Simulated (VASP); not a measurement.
# Cr3As (Fm-3m) in VASP: reference runs, part 2 of 2

VASP 6.6.1. The steps go on from the part before.

## Step 3: Single point, PBE, collinear spin, ferromagnetic start (atoms moved at random, drawn with an rms of 0.05 Å)

File INCAR:

```
SYSTEM = Cr3As
PREC = Accurate ; ENCUT = 520
EDIFF = 1E-7 ; ISMEAR = -1
SIGMA = 0.05 ; LREAL = .FALSE.
LASPH = .TRUE. ; NELM = 100
ALGO = Normal ; ISIF = 2
LWAVE = .FALSE. ; LCHARG = .TRUE.
ISPIN = 2 ; MAGMOM = 0 3 3 3
LORBIT = 11 ; LMAXMIX = 4
GGA = PE ; LELF = .TRUE.
LVHAR = .TRUE. ; NBANDS = 32
```

File KPOINTS:

```
Automatic mesh
0
G
  8 8 8
  0 0 0
```

File POSCAR:

```
Cr3As
1.0
    0.0000000000      2.8872800000      2.8872800000
    2.8872800000      0.0000000000      2.8872800000
    2.8872800000      2.8872800000      0.0000000000
As Cr
1 3
Direct
   -0.0001270000      0.0008590000      0.0082050000
    0.4911000000      0.5066040000      0.5008820000
    0.7600060000      0.7540310000      0.7345730000
    0.2517660000      0.2546920000      0.2470790000
```

Potentials or basis: VASP PAW PBE potentials, release 64 (As, Cr_pv).

The run is started by

```bash
> cat potpaw_PBE.64/As/POTCAR potpaw_PBE.64/Cr_pv/POTCAR > POTCAR
> mpirun -np 1 vasp_std > vasp.out
```

OUTCAR:

```text
SYSTEM = Cr3As
   PREC = Accurate
   ENCUT = 520
   EDIFF = 1E-7
   ISMEAR = -1
   LREAL = .FALSE.
   LASPH = .TRUE.
   NELM = 100
   ISIF = 2
   ISPIN = 2
   LORBIT = 11
   GGA = PE

 ion  position               nearest neighbor table
   1  1.000  0.001  0.008-   3 2.42   4 2.48   4 2.49   4 2.49   3 2.51   3 2.54   3 2.54   4 2.54
                             2 2.84   2 2.88   2 2.88   2 2.89   2 2.90   2 2.93
   2  0.491  0.507  0.501-   3 2.44   4 2.48   4 2.49   4 2.49   3 2.50   3 2.51   4 2.54   3 2.56
                             1 2.84   1 2.88   1 2.88   1 2.89   1 2.90   1 2.93
   3  0.760  0.754  0.735-   1 2.42   2 2.44   2 2.50   2 2.51   1 2.51   1 2.54   1 2.54   2 2.56
                             4 2.85   4 2.87   4 2.88   4 2.90   4 2.91   4 2.93
   4  0.252  0.255  0.247-   1 2.48   2 2.48   1 2.49   2 2.49   2 2.49   1 2.49   2 2.54   1 2.54
                             3 2.85   3 2.87   3 2.88   3 2.90   3 2.91   3 2.93

  LATTYP: Found a face centered cubic cell.
 ALAT       =     5.7745600000

  Lattice vectors:

 A1 = (   0.0000000000,   2.8872800000,   2.8872800000)
 A2 = (   2.8872800000,   0.0000000000,   2.8872800000)
 A3 = (   2.8872800000,   2.8872800000,   0.0000000000)

Analysis of symmetry for initial positions (statically):
=====================================================================
 Subroutine PRICEL returns:
 Original cell was already a primitive cell.

 Routine SETGRP: Setting up the symmetry group for a
 face centered cubic supercell.

 Subroutine GETGRP returns: Found  1 space group operations
 (whereof  1 operations were pure point group operations)
 out of a pool of 48 trial point group operations.

The static configuration has the point symmetry C_1 .

Analysis of symmetry for dynamics (positions and initial velocities):
=====================================================================
 Subroutine PRICEL returns:
 Original cell was already a primitive cell.

 Routine SETGRP: Setting up the symmetry group for a
 face centered cubic supercell.

 Subroutine GETGRP returns: Found  1 space group operations
 (whereof  1 operations were pure point group operations)
 out of a pool of 48 trial point group operations.

The dynamic configuration has the point symmetry C_1 .
[... 170 lines left out ...]
 Fermi energy:        11.2212158307

 spin component 1

 k-point     1 :       0.0000    0.0000    0.0000
  band No.  band energies     occupation
      1     -32.2311      1.00000
      2     -32.2274      1.00000
      3     -32.2240      1.00000
      4     -32.1466      1.00000
      5     -32.1393      1.00000
      6     -32.1381      1.00000
[... 829 lines left out ...]
     31      17.2691      0.00000
     32      18.0784      0.00000

 [... further k-points ...]

 spin component 2

 k-point     1 :       0.0000    0.0000    0.0000
  band No.  band energies     occupation
      1     -32.6167      1.00000
      2     -32.6087      1.00000
      3     -32.6053      1.00000
      4     -31.0172      1.00000
      5     -31.0083      1.00000
      6     -31.0046      1.00000
[... 829 lines left out ...]
     31      17.4096      0.00000
     32      17.6212      0.00000

 [... further k-points ...]

------------------------ aborting loop because EDIFF is reached ----------------------------------------

  FORCE on cell =-STRESS in cart. coord.  units (eV):
  Direction    XX          YY          ZZ          XY          YZ          ZX
  --------------------------------------------------------------------------------------
  -------------------------------------------------------------------------------------
  Total        2.0040188      2.0651176      2.0338537      0.0788472     -0.0776711      0.0104317
  in kB       66.6984406     68.7319512     67.6914154      2.6242209     -2.5850757      0.3471898
  external PRESSURE =      67.7072690 kB  Pullay stress =       0.0000000 kB

 VOLUME and BASIS-vectors are now :
 -----------------------------------------------------------------------------
  energy-cutoff  :      520.00
  volume of cell :       48.14
      direct lattice vectors                 reciprocal lattice vectors
     0.000000000  2.887280000  2.887280000    -0.173173367  0.173173367  0.173173367
     2.887280000  0.000000000  2.887280000     0.173173367 -0.173173367  0.173173367
     2.887280000  2.887280000  0.000000000     0.173173367  0.173173367 -0.173173367

 POSITION                                       TOTAL-FORCE (eV/Angst)
 -----------------------------------------------------------------------------------
      0.02617      2.91060      2.88939        -0.434665     -0.325622      0.336059
      2.90889      2.86413      2.88065        -0.023467     -0.030661      0.006959
      4.29802      4.31527      4.37145         0.515005      0.280320     -0.354175
      1.44875      1.44031      1.46229        -0.056873      0.075963      0.011157
 -----------------------------------------------------------------------------------
    total drift:                                0.000147     -0.000204     -0.000166

  FREE ENERGIE OF THE ION-ELECTRON SYSTEM (eV)
  ---------------------------------------------------
  free  energy   TOTEN  =       -32.8025427537 eV

  energy  without entropy=      -32.7677775300  energy(sigma->0) =      -32.78516014

 total charge

# of ion       s       p       d       tot
------------------------------------------
    1        1.161   1.551   0.155   2.868
    2        0.388   6.324   4.296  11.009
    3        0.321   6.346   4.403  11.070
    4        0.320   6.346   4.399  11.065
--------------------------------------------------
tot          2.191  20.566  13.254  36.011

 magnetization (x)

# of ion       s       p       d       tot
------------------------------------------
    1       -0.027  -0.028   0.013  -0.042
    2       -0.030   0.001  -1.587  -1.617
    3        0.007   0.020   1.217   1.244
    4        0.007   0.020   1.226   1.254
--------------------------------------------------
tot         -0.043   0.013   0.869   0.839
```

OSZICAR:

```text
N       E                     dE             d eps       ncg     rms          rms(c)
DAV:   1     0.474790216087E+03    0.47479E+03   -0.23001E+04 33304   0.154E+03
DAV:   2    -0.116373325898E+02   -0.48643E+03   -0.46751E+03 33448   0.463E+02
DAV:   3    -0.330225894418E+02   -0.21385E+02   -0.20785E+02 39104   0.112E+02
[... 19 lines left out ...]
DAV:  23    -0.328025384329E+02   -0.97177E-05   -0.45843E-05 40232   0.520E-02    0.232E-02
DAV:  24    -0.328025401785E+02   -0.17456E-05   -0.58232E-05 43512   0.495E-02    0.149E-02
DAV:  25    -0.328025347066E+02    0.54719E-05   -0.18245E-04 42840   0.820E-02    0.180E-02
DAV:  26    -0.328025420873E+02   -0.73808E-05   -0.91496E-05 43176   0.616E-02    0.695E-03
DAV:  27    -0.328025427505E+02   -0.66320E-06   -0.25681E-06 39832   0.125E-02    0.379E-03
DAV:  28    -0.328025427537E+02   -0.31214E-08   -0.16142E-07 27800   0.319E-03
   1 F= -.32802543E+02 E0= -.32785160E+02  d E =-.347652E-01  mag=     0.8793
```

Wall time 12 min (1 thread of Intel Xeon 6975P-C (Granite Rapids), shared host); peak memory 0.63 GiB.

Results:

```
Free energy                                           : -32.8025 eV
Pressure                                              : 6.8 GPa
Largest force                                         : 0.685 eV/Å
Band gap on the k mesh                                : none (metal or under the smearing width)
Net moment                                            : 0.88 μB per cell
Site moments                                          : As -0.04; Cr -1.62, +1.24, +1.25 μB
Valence electrons inside the program's atomic spheres : As 2.87; Cr 11.01, 11.07, 11.06
```

Forces in eV/Å, atoms in the order of the input:
```
As  -0.435 -0.326  0.336
Cr  -0.023 -0.031  0.007
Cr   0.515  0.280 -0.354
Cr  -0.057  0.076  0.011
```

Levels at points of the mesh, in eV from the Fermi level:
Spin up:
```
           k point  band 19  band 20  band 21  band 22  band 23  band 24
(0.00, 0.00, 0.00)     0.24     0.26     0.32     0.48     1.23     1.23
(0.50, 0.00, 0.00)    -1.07    -1.02    -0.96     1.02     1.13     1.47
(0.00, 0.50, 0.00)    -1.10    -1.07    -0.98     0.95     1.07     1.41
(0.00, 0.00, 0.50)    -1.16    -1.10    -1.05     0.92     0.96     1.33
(0.50, 0.50, 0.50)    -1.08    -1.04    -0.96     1.00     1.10     1.45
(0.50, 0.50, 0.00)    -0.78    -0.76     0.08     0.20     1.14     1.16
(0.00, 0.50, 0.50)    -0.78    -0.75     0.08     0.19     1.13     1.17
(0.50, 0.00, 0.50)    -0.79    -0.75     0.08     0.21     1.15     1.16
```
Spin down:
| k point | band 19 | band 20 | band 21 | band 22 | band 23 | band 24 |
| --- | --- | --- | --- | --- | --- | --- |
| (0.00, 0.00, 0.00) | 0.26 | 0.81 | 0.82 | 1.42 | 1.46 | 1.51 |
| (0.50, 0.00, 0.00) | -0.19 | -0.07 | 0.07 | 0.35 | 0.43 | 1.19 |
| (0.00, 0.50, 0.00) | -0.26 | -0.06 | 0.03 | 0.34 | 0.38 | 1.14 |
| (0.00, 0.00, 0.50) | -0.35 | -0.10 | -0.04 | 0.34 | 0.37 | 1.12 |
| (0.50, 0.50, 0.50) | -0.22 | -0.03 | 0.06 | 0.35 | 0.38 | 1.17 |
| (0.50, 0.50, 0.00) | -1.33 | -0.52 | 0.26 | 0.28 | 0.94 | 1.47 |
| (0.00, 0.50, 0.50) | -1.33 | -0.52 | 0.26 | 0.28 | 0.94 | 1.46 |
| (0.50, 0.00, 0.50) | -1.43 | -0.53 | 0.27 | 0.29 | 0.95 | 1.45 |
